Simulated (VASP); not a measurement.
# BaC2: band edges, masses and strain

Aim: the gap of BaC2, the masses at its band edges and their response to strain. The start is a computed cell from the Materials Project.

Method: LDA; plane waves and PAW (Ba_sv, C), in the first sound run; inputs show where later runs differ, in VASP 6.6.1.

Most raw output is cut from this account.

### 1. Starting point

Symmetry: I4/mmm, No. 139, tetragonal system. Conventional cell: a = 4.407 Å, b = 4.407 Å, c = 7.269 Å, α = 90.00°, β = 90.00°, γ = 90.00°. Nearest to Ba lie 10 C at 3.00 to 3.18 Å. C has 1 C at 1.26 Å and 5 Ba at 3.00 to 3.18 Å nearest. Farther neighbours are not listed.

Structure file:

```cif
data_structure
_symmetry_space_group_name_H-M 'I4/mmm'
_symmetry_Int_Tables_number 139
_cell_length_a 4.4070
_cell_length_b 4.4070
_cell_length_c 7.2690
_cell_angle_alpha 90.000
_cell_angle_beta 90.000
_cell_angle_gamma 90.000
_cell_volume 141.18
loop_
_atom_site_label
_atom_site_type_symbol
_atom_site_symmetry_multiplicity
_atom_site_Wyckoff_symbol
_atom_site_fract_x
_atom_site_fract_y
_atom_site_fract_z
_atom_site_occupancy
Ba1 Ba 2 a 0.00000 0.00000 0.00000 1
C1 C 4 e 0.50000 0.50000 0.08701 1
```

### 2. Relaxation of the atoms

The cell is kept as given; the atoms are relaxed first, so that no residual force shifts the band edges.

Input file INCAR:

```
SYSTEM = BaC2
PREC = Accurate
ENCUT = 520
EDIFF = 1E-06
NELM = 100
ISMEAR = 0
SIGMA = 0.02
LREAL = .FALSE.
ALGO = Normal
GGA = CA
NBANDS = 15
LORBIT = 11
LWAVE = .FALSE.
LCHARG = .FALSE.
KPAR = 4
IBRION = 2
NSW = 40
ISIF = 2
EDIFFG = -0.005
```

Input file POSCAR:

```
BaC2
1.0
   -2.2035210000      2.2035210000      3.6344930000
    2.2035210000     -2.2035210000      3.6344930000
    2.2035210000      2.2035210000     -3.6344930000
Ba C
1 2
Direct
    0.0000000000      0.0000000000      0.0000000000
    0.5870080000      0.5870080000      0.0000000000
    0.4129920000      0.4129920000      0.0000000000
```

Input file KPOINTS:

```
Automatic mesh
0
Gamma
10 10 10
0 0 0
```

The projector-augmented-wave data sets are Ba_sv and C (LDA family, release 64).

Command:

```bash
> mpirun -np 4 vasp_std
```

It took 76 s on 4 MPI ranks of Intel Xeon Platinum 8259CL at 2.50GHz (Skylake/Cascade Lake), shared host; peak memory 1 GiB; 4.7 min of CPU time.

The gap is read on the k-mesh alone, so it is an upper bound where the band edges lie off the mesh. Harder data sets than Ba_sv exist (the GW ones), and pressures, volumes and forces can shift noticeably with them. The run keeps the 16 symmetry operations of its start, so it cannot find a distortion of lower symmetry.

Step by step:

```tsv
step	energy less that of the first step (eV)	largest force (eV/Å)
1	0.0000	0.5356
2	0.0816	3.9200
3	-0.0019	0.0016
```

Numbers from this step:

```
SCF cycles                     : 28
electrons                      : 18
bands                          : 15
irreducible k-points           : 102
symmetry operations            : 16
free energy (TOTEN)            : -21.74 eV
Fermi energy                   : 0.257 eV
pressure                       : -3.150 GPa
metallic                       : no
valence top at k               : 0.5, 0, 0
conduction bottom at k         : 0.5, 0.5, 0
least direct gap at k          : 0.5, 0.5, 0
gap on the k-mesh              : 1.468 eV
least direct gap on the k-mesh : 2.186 eV
```

The relaxation ends 0.6 meV an atom lower, with a largest force of 0.0016 eV/Å.

### 3. Bands on a dense mesh

A dense even mesh and a path are solved together, since either alone can miss a band edge.

INCAR, as its differences from that of step 2:

```diff
@@ -10,3 +10,3 @@
 GGA = CA
-NBANDS = 15
+NBANDS = 22
 LORBIT = 11
@@ -15,5 +15,2 @@
 KPAR = 4
-IBRION = 2
-NSW = 40
 ISIF = 2
-EDIFFG = -0.005
```

Input file POSCAR:

```
BaC2
1.0
   -2.2035210000      2.2035210000      3.6344930000
    2.2035210000     -2.2035210000      3.6344930000
    2.2035210000      2.2035210000     -3.6344930000
Ba C
1 2
Direct
    0.0000000000      0.0000000000      0.0000000000
    0.5865157192      0.5865157192      0.0000000000
    0.4134842808      0.4134842808      0.0000000000
```

Input file KPOINTS:

```
Automatic mesh
0
Gamma
12 12 12
0 0 0
```

Input file KPOINTS_OPT:

```
Line mode
24
Line-mode
Reciprocal
  0.00000000   0.00000000   0.00000000 GAMMA
  0.00000000   0.00000000   0.50000000 X

  0.00000000   0.00000000   0.50000000 X
 -0.18378782   0.18378782   0.50000000 Y

 -0.18378782   0.18378782   0.50000000 Y
 -0.34189391   0.34189391   0.34189391 S

 -0.34189391   0.34189391   0.34189391 S
  0.00000000   0.00000000   0.00000000 GAMMA

  0.00000000   0.00000000   0.00000000 GAMMA
  0.50000000   0.50000000  -0.50000000 Z

  0.50000000   0.50000000  -0.50000000 Z
  0.34189391   0.65810609  -0.34189391 S1

  0.34189391   0.65810609  -0.34189391 S1
  0.00000000   0.50000000   0.00000000 N

  0.00000000   0.50000000   0.00000000 N
  0.25000000   0.25000000   0.25000000 P

  0.25000000   0.25000000   0.25000000 P
  0.50000000   0.50000000  -0.18378782 Y1

  0.50000000   0.50000000  -0.18378782 Y1
  0.50000000   0.50000000  -0.50000000 Z

  0.00000000   0.00000000   0.50000000 X
  0.25000000   0.25000000   0.25000000 P
```

Command:

```bash
> mpirun -np 4 vasp_std
```

Run time: 2.3 min. Hardware: 4 MPI ranks; peak memory 1.9 GiB; 8.7 min of CPU time.

This step gave:

* SCF cycles: 15
* bands: 22
* irreducible k-points: 163
* Fermi energy: 0.2448 eV
* pressure: -3.152 GPa
* least gap on mesh and path: 1.468 eV
* least direct gap on mesh and path: 2.178 eV
* least direct gap at k: 0.05435, 0.05435, 0.4457

The electronic bands at the labelled points (eV, zero at the valence-band top; v1 is the highest filled band, c1 the lowest empty one):

```tsv
point	v4	v3	v2	v1	c1	c2	c3	c4
Γ	-2.33	-1.72	-0.86	-0.86	3.19	3.19	3.67	4.64
0.48 of the way	-2.48	-1.95	-1.06	-0.95	2.21	4.97	5.34	5.64
X	-2.47	-1.23	-0.91	-0.72	1.47	5.48	6.32	7.77
0.48 of the way	-2.54	-1.24	-1.19	-0.61	1.78	5.54	6.58	6.78
Y	-2.67	-1.61	-1.24	-0.47	2.72	5.46	5.74	6.81
0.52 of the way	-2.76	-1.79	-1.35	-0.39	3.93	4.51	6.12	6.97
S	-2.79	-1.80	-1.47	-0.37	4.20	4.93	5.89	6.78
0.48 of the way	-2.58	-2.05	-1.50	-0.87	3.34	3.99	5.35	6.64
Γ	-2.33	-1.72	-0.86	-0.86	3.19	3.19	3.67	4.64
0.52 of the way	-3.16	-0.97	-0.97	-0.20	3.02	4.61	4.61	5.33
Z	-2.80	-1.01	-1.01	-0.23	2.60	5.80	6.43	6.43
0.52 of the way	-2.80	-1.32	-1.18	-0.24	3.09	6.06	6.33	6.48
S1	-2.79	-1.80	-1.47	-0.37	4.20	4.93	5.89	6.78
0.48 of the way	-3.04	-1.95	-1.60	-0.23	4.59	4.98	5.58	6.31
N	-3.30	-1.99	-1.66	0.00	4.70	5.20	5.69	5.94
0.48 of the way	-3.15	-1.60	-1.43	-0.01	3.65	3.77	6.33	7.23
P	-2.99	-1.15	-1.15	-0.02	3.00	3.00	6.60	7.61
0.48 of the way	-2.83	-1.22	-1.22	-0.27	2.23	4.45	6.66	7.05
Y1	-2.67	-1.61	-1.24	-0.47	2.72	5.46	5.74	6.81
0.48 of the way	-2.79	-1.57	-1.14	-0.28	3.54	4.99	6.17	6.32
Z	-2.80	-1.01	-1.01	-0.23	2.60	5.80	6.43	6.43
jump to X	-2.47	-1.23	-0.91	-0.72	1.47	5.48	6.32	7.77
0.48 of the way	-2.75	-1.22	-1.00	-0.36	1.87	4.52	6.41	7.81
P	-2.99	-1.15	-1.15	-0.02	3.00	3.00	6.60	7.61
```

Of the projections kept (Ba, C), the largest for each band there; the rest of the weight can lie on other orbitals:

```tsv
point	v4	v3	v2	v1	c1	c2	c3	c4
Γ	C 0.99	C 0.87	C 0.96	C 0.96	Ba 0.64	Ba 0.64	Ba 1.00	Ba 0.83
X	C 0.93	C 0.83	C 0.90	C 0.88	Ba 0.70	Ba 0.56	Ba 0.92	C 0.73
Y	C 0.87	C 0.88	C 0.84	C 0.87	Ba 0.58	Ba 0.84	Ba 0.53	Ba 0.92
S	C 0.84	C 0.86	C 0.87	C 0.88	Ba 0.85	C 0.63	C 0.61	Ba 0.67
Γ	C 0.99	C 0.87	C 0.96	C 0.96	Ba 0.64	Ba 0.64	Ba 1.00	Ba 0.83
Z	C 0.81	C 0.92	C 0.92	C 0.88	Ba 1.00	Ba 0.74	C 0.68	C 0.68
```

At this level the gap is 1.47 eV. At -3.2 GPa the cell is away from the equilibrium volume of this level: left free, it would shrink.

### 4. Effective masses

Masses follow from the curvature at each edge; two step lengths test the parabola and the numerical noise.

Input file INCAR:

```
SYSTEM = BaC2
PREC = Accurate
ENCUT = 520
EDIFF = 1E-08
NELM = 100
ISMEAR = 0
SIGMA = 0.02
LREAL = .FALSE.
ALGO = Normal
GGA = CA
NBANDS = 15
LORBIT = 11
LWAVE = .FALSE.
LCHARG = .FALSE.
KPAR = 4
```

POSCAR is that of step 3.

Input file KPOINTS:

```
Automatic mesh
0
Gamma
10 10 10
0 0 0
```

Input file KPOINTS_OPT:

```
points round the band edges
26
Reciprocal
  0.5000000000   0.0000000000   0.0000000000 1
  0.5000000000   0.5000000000   0.0000000000 1
  0.5028056101  -0.0028056101  -0.0028056101 1
  0.4971943899   0.0028056101   0.0028056101 1
  0.4971943899   0.0028056101  -0.0028056101 1
  0.5028056101  -0.0028056101   0.0028056101 1
  0.4953724198  -0.0046275802   0.0046275802 1
  0.5046275802   0.0046275802  -0.0046275802 1
  0.5105210378  -0.0105210378  -0.0105210378 1
  0.4894789622   0.0105210378   0.0105210378 1
  0.4894789622   0.0105210378  -0.0105210378 1
  0.5105210378  -0.0105210378   0.0105210378 1
  0.4826465742  -0.0173534258   0.0173534258 1
  0.5173534258   0.0173534258  -0.0173534258 1
  0.5028056101   0.4971943899  -0.0028056101 1
  0.4971943899   0.5028056101   0.0028056101 1
  0.4971943899   0.5028056101  -0.0028056101 1
  0.5028056101   0.4971943899   0.0028056101 1
  0.4953724198   0.4953724198   0.0046275802 1
  0.5046275802   0.5046275802  -0.0046275802 1
  0.5105210378   0.4894789622  -0.0105210378 1
  0.4894789622   0.5105210378   0.0105210378 1
  0.4894789622   0.5105210378  -0.0105210378 1
  0.5105210378   0.4894789622   0.0105210378 1
  0.4826465742   0.4826465742   0.0173534258 1
  0.5173534258   0.5173534258  -0.0173534258 1
```

Command:

```bash
> mpirun -np 4 vasp_std
```

Run time: 41 s. Hardware: 4 MPI ranks; peak memory 1.2 GiB.

Numbers from this step:

| Property | Result |
| --- | --- |
| SCF cycles | 16 |
| bands | 15 |
| irreducible k-points | 102 |
| Fermi energy | 0.2373 eV |
| pressure | -3.154 GPa |
| least direct gap at k | 0.4826, 0.4826, 0.01735 |

Central differences; holes have negative curvature. Effective masses along the Cartesian axes:

```tsv
edge	band from the gap	direction	step (Å⁻¹)	mass (electron masses)
VBM	-1	x	0.008	-85.26
VBM	-1	y	0.008	-8.613
VBM	-1	z	0.008	-0.4701
VBM	-1	x	0.03	-81.6
VBM	-1	y	0.03	-8.602
VBM	-1	z	0.03	-0.4716
CBM	1	x	0.008	0.5809
CBM	1	y	0.008	0.5809
CBM	1	z	0.008	0.3845
CBM	1	x	0.03	0.5812
CBM	1	y	0.03	0.5812
CBM	1	z	0.03	0.3851
```

The run ends at a pressure of -3.15 GPa, with forces up to 0.0019 eV/Å.

### 5. Bands with spin-orbit coupling

This step: LDA, spin-orbit coupling; plane waves and PAW (Ba_sv, C) (VASP 6.6.1).

Spin-orbit coupling can split and shift the band edges, more so for heavy elements, so the bands are solved again with spinors.

Input file INCAR:

```
SYSTEM = BaC2
PREC = Accurate
ENCUT = 520
EDIFF = 1E-06
NELM = 100
ISMEAR = 0
SIGMA = 0.02
LREAL = .FALSE.
ALGO = Normal
GGA = CA
LNONCOLLINEAR = .TRUE.
MAGMOM = 0 0 0 0 0 0 0 0 0
NBANDS = 30
GGA_COMPAT = .FALSE.
LASPH = .TRUE.
LSORBIT = .TRUE.
LORBIT = 11
LWAVE = .FALSE.
LCHARG = .FALSE.
KPAR = 4
ISIF = 2
```

POSCAR is that of step 4.

KPOINTS is that of step 4.

Input file KPOINTS_OPT:

```
Line mode
16
Line-mode
Reciprocal
  0.00000000   0.00000000   0.00000000 GAMMA
  0.00000000   0.00000000   0.50000000 X

  0.00000000   0.00000000   0.50000000 X
 -0.18378782   0.18378782   0.50000000 Y

 -0.18378782   0.18378782   0.50000000 Y
 -0.34189391   0.34189391   0.34189391 S

 -0.34189391   0.34189391   0.34189391 S
  0.00000000   0.00000000   0.00000000 GAMMA

  0.00000000   0.00000000   0.00000000 GAMMA
  0.50000000   0.50000000  -0.50000000 Z

  0.50000000   0.50000000  -0.50000000 Z
  0.34189391   0.65810609  -0.34189391 S1

  0.34189391   0.65810609  -0.34189391 S1
  0.00000000   0.50000000   0.00000000 N

  0.00000000   0.50000000   0.00000000 N
  0.25000000   0.25000000   0.25000000 P

  0.25000000   0.25000000   0.25000000 P
  0.50000000   0.50000000  -0.18378782 Y1

  0.50000000   0.50000000  -0.18378782 Y1
  0.50000000   0.50000000  -0.50000000 Z

  0.00000000   0.00000000   0.50000000 X
  0.25000000   0.25000000   0.25000000 P
```

Command:

```bash
> mpirun -np 4 vasp_ncl
```

Elapsed: 4.1 min, on 4 MPI ranks; peak memory 2.9 GiB; 16 min of CPU time.

LASPH is switched on together with spin-orbit coupling, so the change from the scalar run holds both.

This step gave:

```yaml
scf_cycles: 13
bands: 30
free_energy_toten: -21.94 eV
fermi_energy: 0.2396 eV
pressure: -3.179 GPa
least_gap_on_mesh_and_path: 1.463 eV
least_direct_gap_on_mesh_and_path: 2.175 eV
least_direct_gap_at_k: 0.06667, 0.06667, 0.4333
```

The spin moment in the PAW sphere vanishes on all atoms.

On-site spin-orbit energy by atom:

```tsv
atom	on-site spin-orbit energy (eV)
Ba1	-0.403
C2	0.000
C3	0.000
```

Electronic bands along the path, in eV, zero at the valence-band top; v1 is the highest filled band, c1 the lowest empty one:

```tsv
point	v4	v3	v2	v1	c1	c2	c3	c4
Γ	-0.89	-0.89	-0.84	-0.84	3.17	3.17	3.19	3.19
0.47 of the way	-1.07	-1.07	-0.95	-0.95	2.24	2.24	4.88	4.88
X	-0.89	-0.89	-0.72	-0.72	1.46	1.46	5.47	5.47
0.47 of the way	-1.15	-1.15	-0.61	-0.61	1.76	1.76	5.53	5.53
Y	-1.23	-1.23	-0.48	-0.48	2.72	2.72	5.45	5.45
0.53 of the way	-1.35	-1.35	-0.40	-0.40	3.95	3.95	4.49	4.49
S	-1.47	-1.47	-0.37	-0.37	4.20	4.20	4.92	4.92
0.47 of the way	-1.51	-1.51	-0.87	-0.87	3.35	3.35	4.02	4.02
Γ	-0.89	-0.89	-0.84	-0.84	3.17	3.17	3.19	3.19
0.47 of the way	-0.93	-0.93	-0.30	-0.30	3.10	3.10	4.33	4.33
Z	-0.96	-0.96	-0.23	-0.23	2.60	2.60	5.80	5.80
0.53 of the way	-1.18	-1.18	-0.25	-0.25	3.11	3.11	6.03	6.03
S1	-1.47	-1.47	-0.37	-0.37	4.20	4.20	4.92	4.92
0.47 of the way	-1.60	-1.60	-0.24	-0.24	4.58	4.58	4.95	4.95
N	-1.67	-1.67	0.00	0.00	4.70	4.70	5.19	5.19
0.47 of the way	-1.43	-1.43	-0.01	-0.01	3.67	3.67	3.80	3.80
P	-1.07	-1.07	-0.02	-0.02	2.99	2.99	3.01	3.01
0.47 of the way	-1.16	-1.16	-0.26	-0.26	2.23	2.23	4.41	4.41
Y1	-1.23	-1.23	-0.48	-0.48	2.72	2.72	5.45	5.45
0.47 of the way	-1.14	-1.14	-0.29	-0.29	3.57	3.57	4.92	4.92
Z	-0.96	-0.96	-0.23	-0.23	2.60	2.60	5.80	5.80
jump to X	-0.89	-0.89	-0.72	-0.72	1.46	1.46	5.47	5.47
0.47 of the way	-0.97	-0.97	-0.37	-0.37	1.84	1.84	4.55	4.55
P	-1.07	-1.07	-0.02	-0.02	2.99	2.99	3.01	3.01
```

Of the projections kept (Ba, C), the largest for each band there; the rest of the weight can lie on other orbitals:

```tsv
point	v4	v3	v2	v1	c1	c2	c3	c4
Γ	C 0.96	C 0.96	C 0.95	C 0.95	Ba 0.65	Ba 0.65	Ba 0.64	Ba 0.64
X	C 0.89	C 0.89	C 0.88	C 0.88	Ba 0.70	Ba 0.70	Ba 0.57	Ba 0.57
Y	C 0.83	C 0.83	C 0.87	C 0.87	Ba 0.58	Ba 0.58	Ba 0.84	Ba 0.84
S	C 0.87	C 0.87	C 0.88	C 0.88	Ba 0.85	Ba 0.85	C 0.63	C 0.63
Γ	C 0.96	C 0.96	C 0.95	C 0.95	Ba 0.65	Ba 0.65	Ba 0.64	Ba 0.64
Z	C 0.91	C 0.91	C 0.88	C 0.88	Ba 1.00	Ba 1.00	Ba 0.75	Ba 0.75
```

### 6. Effective masses with spin-orbit coupling

The masses are taken again with the coupling, at the edges of the step before.

INCAR, as its differences from that of step 5:

```diff
@@ -3,3 +3,3 @@
 ENCUT = 520
-EDIFF = 1E-06
+EDIFF = 1E-08
 NELM = 100
@@ -20,2 +20 @@
 KPAR = 4
-ISIF = 2
```

POSCAR is that of step 5.

KPOINTS is that of step 5.

Input file KPOINTS_OPT:

```
points round the band edges
26
Reciprocal
  0.5000000000   0.0000000000   0.0000000000 1
  0.5000000000   0.5000000000   0.0000000000 1
  0.5028056101  -0.0028056101  -0.0028056101 1
  0.4971943899   0.0028056101   0.0028056101 1
  0.4971943899   0.0028056101  -0.0028056101 1
  0.5028056101  -0.0028056101   0.0028056101 1
  0.4953724198  -0.0046275802   0.0046275802 1
  0.5046275802   0.0046275802  -0.0046275802 1
  0.5105210378  -0.0105210378  -0.0105210378 1
  0.4894789622   0.0105210378   0.0105210378 1
  0.4894789622   0.0105210378  -0.0105210378 1
  0.5105210378  -0.0105210378   0.0105210378 1
  0.4826465742  -0.0173534258   0.0173534258 1
  0.5173534258   0.0173534258  -0.0173534258 1
  0.5028056101   0.4971943899  -0.0028056101 1
  0.4971943899   0.5028056101   0.0028056101 1
  0.4971943899   0.5028056101  -0.0028056101 1
  0.5028056101   0.4971943899   0.0028056101 1
  0.4953724198   0.4953724198   0.0046275802 1
  0.5046275802   0.5046275802  -0.0046275802 1
  0.5105210378   0.4894789622  -0.0105210378 1
  0.4894789622   0.5105210378   0.0105210378 1
  0.4894789622   0.5105210378  -0.0105210378 1
  0.5105210378   0.4894789622   0.0105210378 1
  0.4826465742   0.4826465742   0.0173534258 1
  0.5173534258   0.5173534258  -0.0173534258 1
```

Command:

```bash
> mpirun -np 4 vasp_ncl
```

It took 2.8 min on 4 MPI ranks; peak memory 2.8 GiB; 11 min of CPU time.

Numbers from this step:

| Item | Value |
| --- | --- |
| SCF cycles | 17 |
| Fermi energy | 0.2389 eV |
| pressure | -3.159 GPa |
| least direct gap at k | 0.4826, 0.4826, 0.01735 |

The spin moment in the PAW sphere vanishes on all atoms.

On-site spin-orbit energy by atom:

```tsv
atom	on-site spin-orbit energy (eV)
Ba1	-0.403
C2	0.000
C3	0.000
```

Central differences; holes have negative curvature. Effective masses along the Cartesian axes:

```tsv
edge	band from the gap	direction	step (Å⁻¹)	mass (electron masses)
VBM	-1	x	0.008	-147.8
VBM	-2	x	0.008	-147.8
VBM	-1	y	0.008	-8.759
VBM	-2	y	0.008	-8.759
VBM	-1	z	0.008	-0.4694
VBM	-2	z	0.008	-0.4694
VBM	-1	x	0.03	-136.6
VBM	-2	x	0.03	-136.6
VBM	-1	y	0.03	-8.747
VBM	-2	y	0.03	-8.747
VBM	-1	z	0.03	-0.4709
VBM	-2	z	0.03	-0.4709
CBM	1	x	0.008	0.5808
CBM	2	x	0.008	0.5808
CBM	1	y	0.008	0.5808
CBM	2	y	0.008	0.5808
CBM	1	z	0.008	0.3845
CBM	2	z	0.008	0.3845
CBM	1	x	0.03	0.5812
CBM	2	x	0.03	0.5812
CBM	1	y	0.03	0.5812
CBM	2	y	0.03	0.5812
CBM	1	z	0.03	0.3851
CBM	2	z	0.03	0.3851
```

### 7. Dielectric tensor, Born charges and zone-centre modes

This step: LDA; plane waves and PAW (Ba_sv, C) (VASP 6.6.1).

Perturbation theory gives the screening, the Born charges and the zone-centre modes; it wants a tight threshold.

Input file INCAR:

```
SYSTEM = BaC2
PREC = Accurate
ENCUT = 520
EDIFF = 1E-08
NELM = 100
ISMEAR = 0
SIGMA = 0.02
LREAL = .FALSE.
ALGO = Normal
GGA = CA
NBANDS = 15
LORBIT = 11
LWAVE = .FALSE.
LCHARG = .FALSE.
KPAR = 4
IBRION = 8
LEPSILON = .TRUE.
```

POSCAR is that of step 6.

Input file KPOINTS:

```
Automatic mesh
0
Gamma
12 12 12
0 0 0
```

Command:

```bash
> mpirun -np 4 vasp_std
```

Elapsed: 17 min, on 4 MPI ranks; peak memory 4.8 GiB.

Energies printed during the response cycles are not total energies of the cell. The dielectric response converges more slowly with the mesh than energies do, so tensor and charges may still move on a finer one.

This step gave:

* bands: 15
* irreducible k-points: 163
* pressure of the cell: -3.154 GPa
* largest force of the cell: 0.001833 eV/Å
* Fermi energy: 0.2303 eV
* least direct gap at k: 0.4167, 0.4167, 0.08333
* least direct gap on the k-mesh: 2.184 eV

Electronic dielectric tensor with local fields:

```
3.37 0.00 0.00
0.00 3.37 0.00
0.00 0.00 3.86
```

Ionic part of the static dielectric tensor:

```
11.75  0.00  0.00
 0.00 11.75  0.00
 0.00  0.00  6.86
```

Born effective charge (e), principal values of the symmetric part by kind of site:

```tsv
atom	atoms with these values	low	middle	high	mean
Ba1	1	2.43	2.52	2.52	2.49
C2	2	-1.26	-1.26	-1.21	-1.25
```

In full for C2:

```
-1.26  0.00  0.00
 0.00 -1.26  0.00
 0.00  0.00 -1.21
```

Infrared lines, with heights relative to the strongest:

```tsv
position (cm⁻¹)	lines merged	squared mode dipole, relative
136	2	100
149	2	0.0
172	1	46
1865	1	0.0
```

Transverse limit, no LO-TO splitting. Modes at Γ, with each element's share of the kinetic energy:

```tsv
mode	frequency (cm⁻¹)	symmetry	IR	Ba %	C %
1	-0.3	acoustic	7.4e-7	85	15
2	-0.1	acoustic	1.5e-7	85	15
3	-0.1	acoustic	1.5e-7	85	15
4	136.1	Eu	0.31	15	85
5	136.1	Eu	0.31	15	85
6	149.0	Eg	0	0	100
7	149.0	Eg	0	0	100
8	171.5	A2u	0.29	15	85
9	1864.9	A1g	0	0	100
```

Displacements in mode 4 (136.1 cm⁻¹), the largest set to 1:
```
Ba1  0.00  0.17  0.00
C2  -0.01 -1.00  0.00
C3  -0.01 -1.00  0.00
```

Displacements in mode 9 (1864.9 cm⁻¹), the largest set to 1:
```
Ba1  0.00  0.00  0.00
C2   0.00  0.00 -1.00
C3   0.00  0.00  1.00
```

(Continued in part 2 of 3.)

[Lines on the potential files, build, host, timing and source positions are cut from VASP's logs without a mark.]

[Logs are printed without paths, hosts, clocks, repeated set-up lines and the standing remarks that a program may print on its own settings, such as how far it seeks lower states.]

[Hosts, paths, dates, database ids (printed as entryN), source tags and the programs' standing remarks are cut or masked in the printed files.]

[In band tables of VASP the shares of atoms and orbitals are scaled to a sum of 1 inside the atoms' spheres.]
